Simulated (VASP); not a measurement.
## CaHBr under changes of volume

One of the cells (19.271 Å³/atom); the others are scaled copies at fixed shape and fractional positions:

```
CELL_PARAMETERS angstrom
3.80376 0.00000 0.00000
0.00000 3.80376 0.00000
0.00000 0.00000 7.99139
ATOMIC_POSITIONS crystal
Br 0.50000 0.00000 0.32358
Br 0.00000 0.50000 0.67642
Ca 0.50000 0.00000 0.83993
Ca 0.00000 0.50000 0.16007
H 0.50000 0.50000 0.00000
H 0.00000 0.00000 0.00000
```

* Program: VASP 6.6.1
* Functional: PBEsol
* Potentials or basis: VASP PAW PBE potentials, release 64 (Br, Ca_sv, H)
* Cutoff: 520 eV
* k mesh: 6 × 6 × 4
* Occupations: gaussian, width 0.02 eV
* Spin: no spin polarisation

```tsv
volume (Å³/atom)	energy over the lowest point (meV/atom)	pressure (GPa)	gap on the mesh (eV)	largest force (eV/Å)
18.500	4.35	1.8	3.75	0.130
18.885	1.06	0.8	3.79	0.066
19.271	0.00	0.0	3.83	0.006
19.656	?	?	?	?
20.042	3.69	-1.5	3.88	0.101
```

**Question.** What does the run at 19.656 Å³/atom give?

**Answer.** Energy over the lowest point 0.94 meV/atom; pressure -0.8 GPa; gap on the mesh 3.86 eV; largest force 0.049 eV/Å.

Worked out: A Birch-Murnaghan fit of order 2 (a polynomial in V^(-2/3)) to the other rows has its minimum at 19.28 Å³/atom with B0 = V·E''(V) = 42 GPa at fixed shape and positions, which overstates the stiffness. It gives 0.93 meV/atom at 19.656 Å³/atom, against the run's 0.94, and -dE/dV = -0.8 GPa, against -0.8. 

Energies are extrapolated to zero smearing.

Caveats: the PAW data sets were made with another functional, which shifts forces and pressure a little.

A mesh can miss the band edges. Spin-orbit coupling on Br is left out.

Run times: 5 timed runs behind this (PBEsol equation of state; inputs of 6 atoms) needed 41 to 48 s of wall time each (median 43 s), on 2 MPI ranks of Intel Xeon Platinum 8259CL (Skylake/Cascade Lake). Launch command: `mpirun -np 2 vasp_std > vasp.out`. The hosts were shared, so the times are rough.
